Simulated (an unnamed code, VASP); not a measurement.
# Cross-check of HfS2 between VASP and the unnamed code, part 3 of 3

One calculation is typed for both programs; each brings its own data sets. How far apart do they land? The cell is taken from a series of runs on this material, whose earlier steps may have relaxed, scaled, displaced or heated it; both programs get it as it stands.

VASP 6.6.1 and the unnamed code.

So far: The structure; VASP: zone-centre phonons, RPBE.

**3. The unnamed code: zone-centre phonons, RPBE**

Level of this step: the unnamed code beside VASP: Kohn-Sham DFT, plane waves, RPBE (unnamed code).

The unnamed code runs on its default PAW (the set named soft_2) files.

The same cell, functional and mesh now go to the unnamed code, which takes its cutoff from its data sets.

Contents of input.yaml:

```yaml
crystal:
  lattice:
    - [3.6884220731, 0.0, 0.0]
    - [-1.8442110366, 3.1942672151, 0.0]
    - [0.0, 0.0, 7.692613446]
  atoms:
    - { symbol: Hf, position: [0.0, 0.0, 0.0] }
    - { symbol: S, position: [0.6666666667, 0.3333333333, 0.8118400627] }
    - { symbol: S, position: [0.3333333333, 0.6666666667, 0.1881599373] }
kpoints:
  mp_grid: { grid: [9, 9, 4] }
hamiltonian:
  xc: rpbe
scf:
  occupations: { method: fixed }
output:
  eigenvalues: true
phonons:
  method: dfpt
  dielectric: true
  rigid_motions: translations
```

Run with:

```sh
dft run input.yaml --threads 8 --pin off --max-ram 14336MiB --backend cpu --events-out ev --progress --plain --runs-dir out
```

Numbers of over 12 decimals in the logs are rounded to 6 here.

Log:

```text
Engine: dft, x86_64-unknown-linux-gnu
Pseudopotentials: kind: paw
Pseudopotential: Hf, paw, valence charge 26, recommended cutoff 420 eV (normal), Hf.paw
Pseudopotential: S, paw, valence charge 6, recommended cutoff 420 eV (normal), S.paw
Functional definition: RPBE
  parameter kappa = 0.804
  parameter beta = 0.066725
  exchange = rpbe_x(kappa = kappa, mu = beta*pi^2/3)
  correlation = pbe_c(beta = beta)
Crystal: 3 atoms, lattice volume = 90.633 Å³
Basis set: ecut = 420 eV, 1765 PW (Γ), exchange–correlation on 50×50×108 points (8 copies of the dense FFT grid, shifted against one another)
Bands: 23, of which v1, the nominal top of the filled ones, is band 19 counted from 1 (18 counted from 0)
Symmetry: 12 space group operations
k-points: 95 of 324 (irreducible under 2 space group operations, time reversal used)
Non-local potential: Hf, projectors of the file, l = 0: 3, l = 1: 2, l = 2: 2, l = 3: 3
Non-local potential: S, projectors of the file, l = 0: 2, l = 1: 2, l = 2: 2
PAW form: soft (Blöchl's): semilocal exchange-correlation on the pseudo side does not see the compensation charge
PAW frozen core: Hf, regenerated for the run's functional, and the local potential with it (the file was generated under x = pbe(κ = 0.804, μ = 0.219515), c = pbe(β = 0.066725))
PAW frozen core: S, regenerated for the run's functional, and the local potential with it (the file was generated under x = pbe(κ = 0.804, μ = 0.219515), c = pbe(β = 0.066725))
PAW one-centre angular grid: Hf, 590 points (default); XC on 64 Gauss nodes
PAW one-centre angular grid: S, 110 points (default); XC on 64 Gauss nodes
Initial density: superposition of atomic densities (neutral atoms: chi_scale 0, normalization atom), corrected by the library's trained network
Initial wavefunctions: pseudopotential atomic-orbital guess
Functional: x = rpbe, c = pbe(β = 0.066725)
SCF iter   1: F=—  HF=-17549.663661 eV  |F-HF|=—  |Δ(HF+E_count)|=         —  Δρ=2.40e-3  dr2=8.04e-3  ethr=1.77e-3  ⟨swp⟩=5.0  Hψ=8448  notcnv=0  defer=165
preconditioner: auto → Resta (q_TF=auto, 2.360 Å⁻¹)  ε∞=4.3  [insulator: Δε(μ)=1.443 eV  Ē_g=11.708 eV  n_scr=22 (ndim 8)  ℏωp=21.4 eV  f_vac=0.292  ε∞_Penn≈4.3]
SCF iter   2: F=—  HF=-17549.661904 eV  |F-HF|=—  |Δ(HF+E_count)|=   1.76e-3  Δρ=1.31e-3  dr2=1.33e-3  ethr=2.12e-5  ⟨swp⟩=2.0  Hψ=4511  notcnv=0  defer=187
SCF iter   3: F=—  HF=-17549.661670 eV  |F-HF|=—  |Δ(HF+E_count)|=   2.34e-4  Δρ=3.69e-4  dr2=2.12e-4  ethr=3.49e-6  ⟨swp⟩=2.0  Hψ=2937  notcnv=0  defer=187
SCF iter   4: F=—  HF=-17549.661514 eV  |F-HF|=—  |Δ(HF+E_count)|=   1.56e-4  Δρ=8.64e-5  dr2=1.27e-5  ethr=5.59e-7  ⟨swp⟩=2.1  Hψ=2904  notcnv=0  defer=156
SCF iter   5: F=—  HF=-17549.661493 eV  |F-HF|=—  |Δ(HF+E_count)|=   2.11e-5  Δρ=7.33e-5  dr2=5.92e-6  ethr=3.35e-8  ⟨swp⟩=2.1  Hψ=4003  notcnv=0  defer=55
SCF iter   6: F=—  HF=-17549.661488 eV  |F-HF|=—  |Δ(HF+E_count)|=   4.55e-6  Δρ=1.87e-5  dr2=6.11e-7  ethr=1.56e-8  ⟨swp⟩=2.1  Hψ=3994  notcnv=0  defer=16
SCF iter   7: F=—  HF=-17549.661485 eV  |F-HF|=—  |Δ(HF+E_count)|=   3.49e-6  Δρ=5.54e-6  dr2=4.16e-8  ethr=1.61e-9  ⟨swp⟩=2.3  Hψ=3636  notcnv=0
SCF iter   8: F=—  HF=-17549.661485 eV  |F-HF|=—  |Δ(HF+E_count)|=  3.93e-10  Δρ=1.88e-6  dr2=6.33e-9  ethr=1.09e-10  ⟨swp⟩=2.7  Hψ=4174  notcnv=0  defer=2
SCF iter   9: F=—  HF=-17549.661485 eV  |F-HF|=—  |Δ(HF+E_count)|=  8.95e-10  Δρ=4.93e-7  dr2=4.69e-10  ethr=1.67e-11  ⟨swp⟩=2.0  Hψ=2779  notcnv=0  defer=2
SCF iter  10: F=-17549.661485 eV  HF=-17549.661485 eV  |F-HF|=7.28e-12  |Δ(HF+E_count)|=  2.55e-10  Δρ=1.06e-7  dr2=1.14e-11  ethr=1.00e-12  ⟨swp⟩=9.3  Hψ=14287  notcnv=0
SCF 1 converged in 10 iterations: F = -17549.661485 eV  dr2 = 1.14e-11
  greatest PAW one-centre occupation: 0.999 electrons in one spin orbital (limit 2), on the Hf atom at site 0 (counted from 0), in its partial waves of l = 0
NSCF: frozen V_eff on 4 k-points
DFPT response loops at Γ: preconditioner auto → none (the input reference at scf.mixing.eps_inf says where Resta's filter doesn't serve); β = 0.50; Broyden in place of MSR1
── the response to a field inside a basis, on 12×12×6 k-points: an SCF that follows is theirs, and a resumed run solves both again ──
Bands: 20, of which v1, the nominal top of the filled ones, is band 19 counted from 1 (18 counted from 0)
k-points: 234 of 864 (irreducible under 4 space group operations)
Initial density: handed on by an earlier stage of this run
Initial wavefunctions: pseudopotential atomic-orbital guess (no wavefunctions were taken with the density)
Eigensolver: Dense (234 Hₖ)
SCF iter   1: F=—  HF=-17549.656869 eV  |F-HF|=—  |Δ(HF+E_count)|=         —  Δρ=1.14e-4  dr2=3.13e-6  ethr=1.00e-1
preconditioner: auto → Resta (q_TF=auto, 2.360 Å⁻¹)  ε∞=5.4  [insulator: Δε(μ)=1.487 eV  Ē_g=10.134 eV  n_scr=22 (ndim 8)  ℏωp=21.4 eV  f_vac=0.295  ε∞_Penn≈5.4]
SCF iter   2: F=—  HF=-17549.656870 eV  |F-HF|=—  |Δ(HF+E_count)|=   5.89e-7  Δρ=6.83e-5  dr2=1.72e-6  ethr=8.24e-9
SCF iter   3: F=—  HF=-17549.656870 eV  |F-HF|=—  |Δ(HF+E_count)|=   7.99e-7  Δρ=3.53e-5  dr2=2.58e-7  ethr=4.51e-9
SCF iter   4: F=-17549.656871 eV  HF=-17549.656871 eV  |F-HF|=2.27e-8  |Δ(HF+E_count)|=   4.44e-7  Δρ=7.79e-6  dr2=1.58e-8  ethr=6.80e-10
SCF 1 converged in 4 iterations: F = -17549.656871 eV  dr2 = 1.58e-8
DFPT response loops at Γ: mixed as the last ones told, above
WARN: field response: ε∞ stands inside a basis, on 12×12×6 points; the force constants stand on the 9×9×4 k-mesh, whose period is 13.94 times the interband length at k = (0.0000, 0.0000, 0.0000), direct gap 2.154 eV, under 14: take them and everything formed from them as unconverged, and compare with a denser kpoints.mp_grid
SCF converged after 10 iterations
Free energy (F): -17549.661485 eV
Harris-Foulkes:  -17549.661485 eV  (|F-HF|=7.28e-12)
Internal energy: -17549.661485 eV  (E = F + TS)
E sigma→0 (E₀):  -17549.661485 eV
Fermi energy:    4.972871 eV
--- Per-component energies (eV) ---
  E_band       = -359.323658
  E_kinetic    = 631.406588
  E_local      = -10827.063058  (includes V_loc(G=0)·N_el)
  E_nonlocal   = -1189.718118
  E_hartree    = 5023.555778
  E_xc         = -494.071817
  E_vxc        = -439.199960  (∫ρ·V_xc dr)
  E_paw        = -8145.357197  (= ΣΔE_a)
  E_vpaw       = 1418.139379  (= ΣTr[D̂ρ^β])
  E_aug_tail   = 0.000002  (compensation charges beyond the density's cutoff)
  E_ewald      = -2548.154550
  E_core_change = -0.259113  (= ΣΔE_core)
  E_smearing   = -0.000000  (= −TS)
  E_closure    = 0.000000  (closes the sum)
  Σ components = -17549.661485   (vs F -17549.661485, Δ=0.00e0)
--- Band table (eV; the first three rows and the last of 95) ---
  k-point 0: bands = [... 15 lower, 2.4459, 4.3862, 4.9729, 4.9729, 7.1271, 7.1271, 7.8164, 10.0936]
  k-point 1: bands = [... 15 lower, 2.4462, 4.2491, 4.9715, 4.9715, 7.1266, 7.1266, 7.8812, 10.4742]
  k-point 2: bands = [... 15 lower, 2.4466, 4.1162, 4.9701, 4.9701, 7.1261, 7.1261, 7.9343, 10.6587]
  k-point 94: bands = [... 15 lower, 2.5713, 2.9160, 3.0964, 4.1019, 7.6231, 7.9435, 9.0965, 10.2268]
--- Phonons (Γ-DFPT): 4 representative perturbations + reference, on 95 of 324 k-points (Σ response iterations 14) ---
  k mesh reduced under 2 symmetry operations, with k and −k counted as one. Each operation leaves every solved perturbation unchanged. A smaller set is not considered because the run solves the response to a homogeneous field
  ASR residual: 9.303e-5 → 0.000e0 eV/Å²; symmetrization residual: 1.852e-5 eV/Å²
  ASR residual per site (eV/Å²): 6.26e-5 9.30e-5 9.30e-5
  Γ frequencies (cm⁻¹): 0.00 0.00 0.00 135.20 135.20 244.38 244.38 299.65 308.52
  ε∞ (high-frequency dielectric tensor):
        7.436318    -0.000000     0.000000
       -0.000000     7.436318     0.000000
        0.000000     0.000000     2.551516
  ε⁰ (static dielectric tensor: ions relaxed, cell fixed):
       35.138772    -0.000000     0.000000
       -0.000000    35.138772    -0.000000
        0.000000    -0.000000     2.701624
  ε⁰ − ε∞ (ionic part):
       27.702453    -0.000000     0.000000
       -0.000000    27.702453    -0.000000
        0.000000    -0.000000     0.150108
  softest optical mode at Γ: 135.20 cm⁻¹; the repairs (sum rule, projections) moved no ω² at Γ by more than (1.48 cm⁻¹)²
  Born effective charges Z* (e; rows j = field, columns β = displacement):
    site 0:
         6.63312   -0.00000    0.00000
        -0.00000    6.63312    0.00000
         0.00000    0.00000    1.08216
    site 1:
        -3.31656    0.00000   -0.00000
         0.00000   -3.31656   -0.00000
        -0.00000   -0.00000   -0.54108
    site 2:
        -3.31656    0.00000   -0.00000
         0.00000   -3.31656   -0.00000
        -0.00000   -0.00000   -0.54108
  Z* charge neutrality: 2.336e-3 e pre-enforcement
  solved inside a basis spanned on kpoints, on 12×12×6 k-points, its susceptibility summed on 16×16×6: ε∞ is read to err by 2.4e-2, Z* by 3.6e-2 e (field_mesh: kpoints solves on kpoints); Z* is corrected for what the basis lacks
  optical modes at Γ without the LO–TO term, one row a degenerate level:
      ω (cm⁻¹)  modes    IR ((D/Å)²/amu)
        135.20      2            43.0360
        244.38      2             0.0000
        299.65      1             0.5727
        308.52      1             0.0000
  optical modes at Γ + LO–TO along q̂ = [1.0000, 0.0000, 0.0000]:
      ω (cm⁻¹)  modes    IR ((D/Å)²/amu)
        135.20      1            21.5180
        244.38      2             0.0000
[...]
optical modes at Γ + LO–TO along q̂ = [0.0000, 1.0000, 0.0000]:
      ω (cm⁻¹)  modes    IR ((D/Å)²/amu)
[...]
244.38      2             0.0000
        293.90      1            21.5180
        299.65      1             0.5727
        308.52      1             0.0000
  optical modes at Γ + LO–TO along q̂ = [0.0000, 0.0000, 1.0000]:
      ω (cm⁻¹)  modes    IR ((D/Å)²/amu)
        135.20      2            43.0360
        244.38      2             0.0000
        308.34      1             0.5727
        308.52      1             0.0000
```

Run time: 18 s. Hardware: 8 threads of AMD EPYC 9R45 (Zen 5), shared host; peak memory 1.6 GiB.

The column dr2 measures how far the density is from self-consistency, as an energy; F and HF (Harris–Foulkes) agree once it is small.

**4. Side by side**

Known differences besides the potentials themselves: fixed occupations in the unnamed code, narrow Gaussian smearing in VASP; VASP's response is taken on the typed mesh, the unnamed code refines its own for the field response alone; the data sets hold 38 valence electrons in the unnamed code (on its default PAW (the set named soft_2) files) and 22 in VASP; the cutoff is 420 eV in the unnamed code and 500 eV in VASP; the unnamed code makes its cores anew for this functional, VASP keeps those of its PBE data sets. Total energies have different zeros and are not compared.

Compared:

```
                                     quantity  unnamed  VASP  difference
                                        ε∞ xx    7.44   7.60     -2.14 %
                                        ε∞ yy    7.44   7.60     -2.14 %
                                        ε∞ zz    2.55   2.55     +0.05 %
Born charge of Hf1 (mean of the diagonal) (e)    4.78   4.84       -0.05
 Born charge of S2 (mean of the diagonal) (e)   -2.39  -2.42       +0.03
                   optical mode 1 to 2 (cm⁻¹)   135.2  132.2     +2.29 %
                   optical mode 3 to 4 (cm⁻¹)   244.4  243.3     +0.43 %
                        optical mode 5 (cm⁻¹)   299.6  299.8     -0.05 %
                        optical mode 6 (cm⁻¹)   308.5  308.3     +0.06 %
```

Modes are paired by rising frequency, not by their patterns, so a pair may set unlike modes beside each other; they are those without the splitting of longitudinal modes.

**5. Results**

```yaml
r_m_s_difference_of_the_optical_zone_centre_modes_each_program_s_sorted_by_frequency_zone_centre_phonons_rpbe: 1.9 cm⁻¹
difference_in_optical_mode_1_to_2_zone_centre_phonons_rpbe: +2.3 %
```

In words: The r.m.s. difference of the optical zone-centre modes, each program's sorted by frequency is 1.9 cm⁻¹ (zone-centre phonons, RPBE). The data sets hold unlike numbers of valence electrons (38 in the unnamed code and 22 in VASP), so part of the differences may come from the potentials. Among the rows given in per cent, the largest difference of the zone-centre phonons, RPBE pair is in optical mode 1 to 2, +2.3 %. Such differences can come from data sets, numerical settings and the points named under the comparisons, not from the functional's error against experiment.

[Lines on the potential files, build, host, timing and source positions are cut from VASP's logs without a mark.]

[Logs are printed without paths, hosts, clocks, repeated set-up lines and the standing remarks that a program may print on its own settings, such as how far it seeks lower states.]

[Hosts, paths, dates, database ids (printed as entryN), source tags and the programs' standing remarks are cut or masked in the printed files.]

[VASP runs that did not converge can be left out without a line of their own.]
